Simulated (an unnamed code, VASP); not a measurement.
# TaSe2 in two plane-wave programs

Aim: how closely do two programs agree when they are given the same cell, functional and k mesh? The structure shown is the end of the VASP relaxation below.

Program: the unnamed code. Level of theory: plane waves, with VASP 6.6.1 beside it; single point at LDA and band structure at LDA. Results are calculated unless marked as measured.

### Step 1. The starting structure

The cell holds 3 atoms: 2 Se and 1 Ta. Its edges and angles: a = 3.437 Å, b = 3.437 Å, c = 18.202 Å, α = 90.0°, β = 90.0°, γ = 120.0°. It derives from TaSe2. As first built, before any earlier steps moved the atoms (in the runner's words): kind sheets cut from a layered crystal; sheets 1. Vacuum lies along c.

Coordinates:

```cif
data_structure
_symmetry_space_group_name_H-M 'P 1'
_symmetry_Int_Tables_number 1
_cell_length_a 3.4370
_cell_length_b 3.4370
_cell_length_c 18.2017
_cell_angle_alpha 90.000
_cell_angle_beta 90.000
_cell_angle_gamma 120.000
_cell_volume 186.21
loop_
_atom_site_label
_atom_site_type_symbol
_atom_site_fract_x
_atom_site_fract_y
_atom_site_fract_z
_atom_site_occupancy
Se1 Se 0.33333 0.66667 0.58995 1
Se2 Se 0.00000 0.00000 0.41005 1
Ta3 Ta 0.66667 0.33333 0.50000 1
```

### Step 2. VASP: relaxation, LDA

This run makes the geometry at which the two programs are then compared.

Lines of VASP's logs that name or quote its potential files are left out.

INCAR

```
SYSTEM = TaSe2
PREC = Normal
ENCUT = 300
EDIFF = 1E-05
NELM = 120
ISMEAR = 0
SIGMA = 0.05
LREAL = .FALSE.
ALGO = Fast
GGA = CA
NBANDS = 16
ISPIN = 2
MAGMOM = 0.6 0.6 0.6
LMAXMIX = 4
LORBIT = 11
LWAVE = .FALSE.
LCHARG = .FALSE.
KPAR = 2
IBRION = 2
NSW = 40
ISIF = 2
EDIFFG = -0.03
POTIM = 0.4
MAXMIX = 40
IDIPOL = 3
LDIPOL = .TRUE.
DIPOL = 0.5 0.5 0.5
```

POSCAR

```
TaSe2
1.0
    3.4370000000      0.0000000000      0.0000000000
   -1.7185000000      2.9765293130      0.0000000000
    0.0000000000      0.0000000000     18.2016666666
Se Ta
2 1
Direct
    0.3333333330      0.6666666670      0.5879498210
    0.0000000000      0.0000000000      0.4120501790
    0.6666666670      0.3333333330      0.5000000000
```

KPOINTS

```
Automatic mesh
0
Gamma
9 9 1
0 0 0
```

The projector-augmented-wave data sets are Se and Ta (LDA family, release 64).

Run with:

```
$ mpirun -np 2 vasp_std
```

Numbers of over 12 decimals in the logs are rounded to 6 here.

Log:

```text
[banner, memory and clock lines left out]
running    2 mpi-ranks, on    1 nodes
 distrk:  each k-point on    1 cores,    2 groups
 distr:  one band on    1 cores,    1 groups

 POSCAR found type information on POSCAR SeTa
 POSCAR found :  2 types and       3 ions
 LDA part: xc-table for (Slater(with rela. corr.)+CA(PZ))
 , standard interpolation
 POSCAR, INCAR and KPOINTS ok, starting setup
 FFT: planning ... GRIDC
 FFT: planning ... GRID_SOFT
 FFT: planning ... GRID
 WAVECAR not read
 entering main loop
       N       E                     dE             d eps       ncg     rms          rms(c)
DAV:   1     0.790672045294E+02    0.79067E+02   -0.41622E+03   768   0.489E+02
DAV:   2    -0.157552448244E+02   -0.94822E+02   -0.87265E+02  1176   0.126E+02
DAV:   3    -0.243220492852E+02   -0.85668E+01   -0.84599E+01  1080   0.452E+01
DAV:   4    -0.244655597885E+02   -0.14351E+00   -0.14341E+00   976   0.696E+00
DAV:   5    -0.244686127371E+02   -0.30529E-02   -0.30513E-02  1104   0.915E-01    0.179E+01
RMM:   6    -0.234488056728E+02    0.10198E+01   -0.17690E+00   768   0.559E+00    0.854E+00
RMM:   7    -0.233461242651E+02    0.10268E+00   -0.52685E-01   768   0.322E+00    0.292E+00
RMM:   8    -0.233432368641E+02    0.28874E-02   -0.13782E-01   768   0.182E+00    0.960E-01
RMM:   9    -0.233558130036E+02   -0.12576E-01   -0.14982E-02   774   0.664E-01    0.807E-01
RMM:  10    -0.233799230195E+02   -0.24110E-01   -0.58137E-03   768   0.379E-01    0.597E-01
RMM:  11    -0.234058857496E+02   -0.25963E-01   -0.49931E-03   768   0.310E-01    0.338E-01
RMM:  12    -0.234154119771E+02   -0.95262E-02   -0.22167E-03   768   0.186E-01    0.184E-01
RMM:  13    -0.234192205770E+02   -0.38086E-02   -0.12618E-03   773   0.134E-01    0.911E-02
RMM:  14    -0.234201801325E+02   -0.95956E-03   -0.25379E-04   774   0.706E-02    0.540E-02
RMM:  15    -0.234201520176E+02    0.28115E-04   -0.14808E-04   730   0.487E-02    0.291E-02
RMM:  16    -0.234204068249E+02   -0.25481E-03   -0.58178E-05   694   0.327E-02    0.136E-02
RMM:  17    -0.234205260941E+02   -0.11927E-03   -0.17024E-05   588   0.165E-02    0.682E-03
RMM:  18    -0.234206187793E+02   -0.92685E-04   -0.11675E-05   573   0.126E-02    0.409E-03
RMM:  19    -0.234207049973E+02   -0.86218E-04   -0.92379E-06   529   0.951E-03    0.230E-03
RMM:  20    -0.234207713122E+02   -0.66315E-04   -0.68282E-06   524   0.828E-03    0.172E-03
RMM:  21    -0.234207961756E+02   -0.24863E-04   -0.26225E-06   426   0.502E-03    0.724E-04
RMM:  22    -0.234208071876E+02   -0.11012E-04   -0.11843E-06   372   0.410E-03    0.491E-04
RMM:  23    -0.234208124379E+02   -0.52503E-05   -0.81638E-07   377   0.391E-03
   1 F= -.23420812E+02 E0= -.23418240E+02  d E =-.234208E+02  mag=     0.0002
 curvature:   0.00 expect dE= 0.000E+00 dE for cont linesearch  0.000E+00
 trial: gam= 0.00000 g(F)=  0.230E-01 g(S)=  0.000E+00 ort = 0.000E+00 (trialstep = 0.100E+01)
 search vector abs. value=  0.230E-01
 bond charge predicted
       N       E                     dE             d eps       ncg     rms          rms(c)
DAV:   1    -0.234345777550E+02   -0.13771E-01   -0.70356E-01   944   0.426E+00    0.568E-01
RMM:   2    -0.234362854820E+02   -0.17077E-02   -0.28991E-02   768   0.913E-01    0.188E-01
RMM:   3    -0.234368431117E+02   -0.55763E-03   -0.29321E-03   774   0.320E-01    0.113E-01
RMM:   4    -0.234369350485E+02   -0.91937E-04   -0.70711E-04   773   0.154E-01    0.725E-02
RMM:   5    -0.234369445667E+02   -0.95182E-05   -0.17467E-04   770   0.733E-02    0.377E-02
RMM:   6    -0.234369726085E+02   -0.28042E-04   -0.56241E-05   749   0.404E-02    0.835E-03
RMM:   7    -0.234370076788E+02   -0.35070E-04   -0.15175E-05   578   0.210E-02    0.393E-03
RMM:   8    -0.234370186073E+02   -0.10928E-04   -0.36093E-06   520   0.104E-02    0.269E-03
RMM:   9    -0.234370215653E+02   -0.29581E-05   -0.82149E-07   428   0.526E-03
   2 F= -.23437022E+02 E0= -.23434498E+02  d E =-.162091E-01  mag=    -0.0003
 trial-energy change:   -0.016209  1 .order   -0.016251   -0.022986   -0.009515
 step:   1.7297(harm=  1.7063)  dis= 0.03643  next Energy=   -23.440477 (dE=-0.197E-01)
 bond charge predicted
       N       E                     dE             d eps       ncg     rms          rms(c)
DAV:   1    -0.234392286070E+02   -0.22100E-02   -0.37502E-01   800   0.310E+00    0.415E-01
RMM:   2    -0.234402133588E+02   -0.98475E-03   -0.14652E-02   768   0.655E-01    0.411E-02
RMM:   3    -0.234404056525E+02   -0.19229E-03   -0.17144E-03   784   0.239E-01    0.159E-02
RMM:   4    -0.234404348746E+02   -0.29222E-04   -0.29252E-04   754   0.104E-01    0.154E-02
RMM:   5    -0.234404467314E+02   -0.11857E-04   -0.71430E-05   706   0.481E-02    0.110E-02
RMM:   6    -0.234404566651E+02   -0.99337E-05   -0.13363E-05   545   0.216E-02
   3 F= -.23440457E+02 E0= -.23437902E+02  d E =-.196442E-01  mag=    -0.0003
 curvature:  -0.85 expect dE=-0.552E-06 dE for cont linesearch -0.552E-06
 trial: gam= 0.00000 g(F)=  0.648E-06 g(S)=  0.000E+00 ort =-0.122E-03 (trialstep = 0.115E+01)
 search vector abs. value=  0.648E-06
 reached required accuracy - stopping structural energy minimisation
```

OUTCAR, selected parts (step 2):

```text
ion  position               nearest neighbor table
   1  0.333  0.667  0.588-   3 2.55   3 2.55   3 2.55
   2  0.000  0.000  0.412-   3 2.55   3 2.55   3 2.55
   3  0.667  0.333  0.500-   1 2.55   2 2.55   1 2.55   2 2.55   2 2.55   1 2.55

  LATTYP: Found a hexagonal cell.
 ALAT       =     3.4370000000
 C/A-ratio  =     5.2958006013

 Subroutine GETGRP returns: Found 12 space group operations
 (whereof  6 operations were pure point group operations)

The static configuration has the point symmetry C_3v.
 The point group associated with its full space group is D_3d.

 Found     12 irreducible k-points:

   k-points           NKPTS =     12   k-points in BZ     NKDIM =     12   number of bands    NBANDS=     16

   dimension x,y,z NGX =    16 NGY =   16 NGZ =   80
   dimension x,y,z NGXF=    32 NGYF=   32 NGZF=  160

   ENCUT  =  300.0 eV  22.05 Ry    4.70 a.u.   4.85  4.85 25.71*2*pi/ulx,y,z

   NELECT =      17.0000    total number of electrons

 k-points in reciprocal lattice and weights: Automatic mesh
   0.00000000  0.00000000  0.00000000       0.012
   0.11111111  0.00000000  0.00000000       0.074
   0.22222222  0.00000000  0.00000000       0.074
   0.33333333  0.00000000  0.00000000       0.074
   0.44444444  0.00000000  0.00000000       0.074
   0.11111111  0.11111111  0.00000000       0.074
   0.22222222  0.11111111  0.00000000       0.148
   0.33333333  0.11111111  0.00000000       0.148
   0.44444444  0.11111111  0.00000000       0.074
   0.22222222  0.22222222  0.00000000       0.074
   0.33333333  0.22222222  0.00000000       0.148
   0.33333333  0.33333333  0.00000000       0.025

 dipolmoment           0.000000      0.000000     -0.000003 electrons x Angstroem

 average (electrostatic) potential at core
       1 -66.0759       2 -66.0758       3 -44.2703

 E-fermi :  -1.5370

 spin component 1
 k-point     1 :       0.0000    0.0000    0.0000
  band No.  band energies     occupation
    ...
      2     -15.1049      1.00000
      3      -7.5958      1.00000
      4      -4.6459      1.00000
      5      -4.6459      1.00000
      6      -3.9858      1.00000
      7      -1.4546      0.00991
      8      -1.4546      0.00991
      9      -1.4066      0.00011
     10      -1.3365      0.00000
     11      -1.3365      0.00000
    ...

 k-point     2 :       0.1111    0.0000    0.0000
  band No.  band energies     occupation
    ...
      4      -5.3003      1.00000
      5      -4.5666      1.00000
      6      -3.5142      1.00000
      7      -2.9931      1.00000
      8      -2.3068      1.00000
      9      -1.4905      0.09436
     10      -0.6374      0.00000
     11      -0.4935      0.00000
     12       1.8794      0.00000
     13       2.5639      0.00000
    ...

 k-point     3 :       0.2222    0.0000    0.0000
  band No.  band energies     occupation
    ...
      5      -4.9166      1.00000
      6      -4.4777      1.00000
      7      -3.3331      1.00000
      8      -2.8971      1.00000
      9      -1.9257      1.00000
     10      -0.1701      0.00000
     11       0.0989      0.00000
     12       1.5766      0.00000
     13       2.5851      0.00000
     14       3.6953      0.00000
    ...

 k-point     4 :       0.3333    0.0000    0.0000
  band No.  band energies     occupation
    ...
      5      -5.6963      1.00000
      6      -4.6241      1.00000
      7      -3.8623      1.00000
      8      -2.9939      1.00000
      9      -2.4118      1.00000
     10       0.4200      0.00000
     11       0.4432      0.00000
     12       2.3928      0.00000
     13       2.8034      0.00000
     14       3.9194      0.00000
    ...

 k-point     5 :       0.4444    0.0000    0.0000
  band No.  band energies     occupation
    ...
      5      -5.5105      1.00000
      6      -4.8076      1.00000
      7      -4.1186      1.00000
      8      -2.9225      1.00000
      9      -2.6233      1.00000
     10       0.7283      0.00000
     11       1.1391      0.00000
     12       2.7312      0.00000
     13       2.9609      0.00000
     14       3.3751      0.00000
    ...

 k-point     6 :       0.1111    0.1111    0.0000
  band No.  band energies     occupation
    ...
      4      -5.8404      1.00000
      5      -4.6820      1.00000
      6      -4.0243      1.00000
      7      -3.5801      1.00000
      8      -2.9456      1.00000
      9      -1.4043      0.00009
     10      -0.5181      0.00000
     11      -0.0345      0.00000
     12       1.8414      0.00000
     13       2.1334      0.00000
    ...

  Total       -0.7448108     -0.7448108     -0.0480327      0.0000000     -0.0000000      0.0000000
  in kB       -6.4084902     -6.4084902     -0.4132823      0.0000000     -0.0000000      0.0000000
  external PRESSURE =      -4.4100875 kB  Pullay stress =       0.0000000 kB

  energy-cutoff  :      300.00
  volume of cell :      186.21
      direct lattice vectors                 reciprocal lattice vectors
     3.437000000  0.000000000  0.000000000     0.290951411  0.167980876  0.000000000
    -1.718500000  2.976529313  0.000000000     0.000000000  0.335961751  0.000000000
     0.000000000  0.000000000 18.201666667     0.000000000  0.000000000  0.054940024

 POSITION                                       TOTAL-FORCE (eV/Angst)
 -----------------------------------------------------------------------------------
     -0.00000      1.98435     10.73810         0.000000      0.000000     -0.002898
      0.00000      0.00000      7.46357        -0.000000     -0.000000      0.002898
      1.71850      0.99218      9.10083        -0.000000     -0.000000     -0.000000
 -----------------------------------------------------------------------------------
    total drift:                                0.000001     -0.000001     -0.000124

  FREE ENERGIE OF THE ION-ELECTRON SYSTEM (eV)
  ---------------------------------------------------
  free  energy   TOTEN  =       -23.4404566651 eV

  energy  without entropy=      -23.4353472072  energy(sigma->0) =      -23.43790194

 reached required accuracy - stopping structural energy minimisation

 vacuum level on the upper side and lower side of the slab         3.195         3.195

 total charge
# of ion       s       p       d       tot
------------------------------------------
    1        1.476   2.372   0.057   3.904
    2        1.476   2.372   0.057   3.904
    3        0.563   0.761   3.333   4.658
--------------------------------------------------
tot          3.515   5.505   3.447  12.466

 magnetization (x)
# of ion       s       p       d       tot
------------------------------------------
    1       -0.000  -0.000  -0.000  -0.000
    2       -0.000  -0.000  -0.000  -0.000
    3        0.000   0.000  -0.000  -0.000
--------------------------------------------------
tot          0.000  -0.000  -0.000  -0.000

[... 6 further parts left out ...]
```

The data set Ta keeps the semicore shell frozen, which is cheaper and a little less accurate.

(Continued in part 2 of 3.)

[Lines on the potential files, build, host, timing and source positions are cut from VASP's logs without a mark.]

[Logs are printed without paths, hosts, clocks, repeated set-up lines and the standing remarks that a program may print on its own settings, such as how far it seeks lower states.]

[Hosts, paths, dates, database ids (printed as entryN), source tags and the programs' standing remarks are cut or masked in the printed files.]
